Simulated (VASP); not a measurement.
Al2CuIr:

```
CELL_PARAMETERS angstrom
2.53485 -4.02791 0.00000
2.53485 4.02791 0.00000
0.00000 0.00000 5.20305
ATOMIC_POSITIONS crystal
Al 0.25000 0.25000 0.50000
Al 0.75000 0.75000 0.50000
Al 0.75000 0.25000 0.17188
Al 0.25000 0.75000 0.82812
Cu 0.25000 0.25000 0.00000
Cu 0.75000 0.75000 0.00000
Ir 0.25000 0.75000 0.31958
Ir 0.75000 0.25000 0.68042
```

The cell comes from a database or a generator and needn't be the stable form of this composition.

- Program: VASP 6.6.1
- Task: relaxation of cell and atoms
- Functional: PBE
- Potentials or basis: VASP PAW PBE potentials, release 64 (Al, Cu, Ir)
- Cutoff: 600 eV
- k mesh: 4 × 4 × 4
- Occupations: gaussian, width 0.1 eV
- Spin: no spin polarisation

At the start: pressure 4.6 GPa; volume 13.28 Å³/atom.

**Question.** How do energy, volume and symmetry change on relaxing?

**Answer.** Over 6 steps the energy falls by 5.4 meV/atom and the volume is 13.66 Å³/atom (+2.8 %); space group Cmme (No. 67, to 0.05 Å).

Step by step:
```csv
step,energy change (eV),largest force (eV/Å),pressure (GPa),volume (Å³)
1,0.0000,0.0340,4.62,106.25
2,0.0034,0.0339,-4.63,112.25
3,-0.0431,0.0137,0.62,109.18
4,-0.0422,0.0147,-0.74,109.53
5,-0.0428,0.0132,-0.45,109.34
6,-0.0430,0.0128,-0.30,109.27
```

Final structure:
```
Al Cu Ir
1.0
     2.55899   -4.06481    0.00000
     2.55899    4.06481    0.00000
     0.00000    0.00000    5.25237
Al Cu Ir
4 2 2
Cartesian
  1.2795 0.0000 2.6262
  3.8385 0.0000 2.6262
  2.5590 -2.0324 0.9030
  2.5590 2.0324 4.3494
  1.2795 0.0000 0.0000
  3.8385 0.0000 0.0000
  2.5590 2.0324 1.6777
  2.5590 -2.0324 3.5747
```

Caveat: the k mesh is coarse (spacing up to 0.37 Å⁻¹), so the values aren't converged.

Cost: the PBE cell relaxation behind this (8 atoms in its input) took 5.4 min on one MPI rank of Intel Xeon 6975P-C (Granite Rapids). Command: `mpirun -np 1 vasp_std > vasp.out`. The host was shared, so the time is rough.
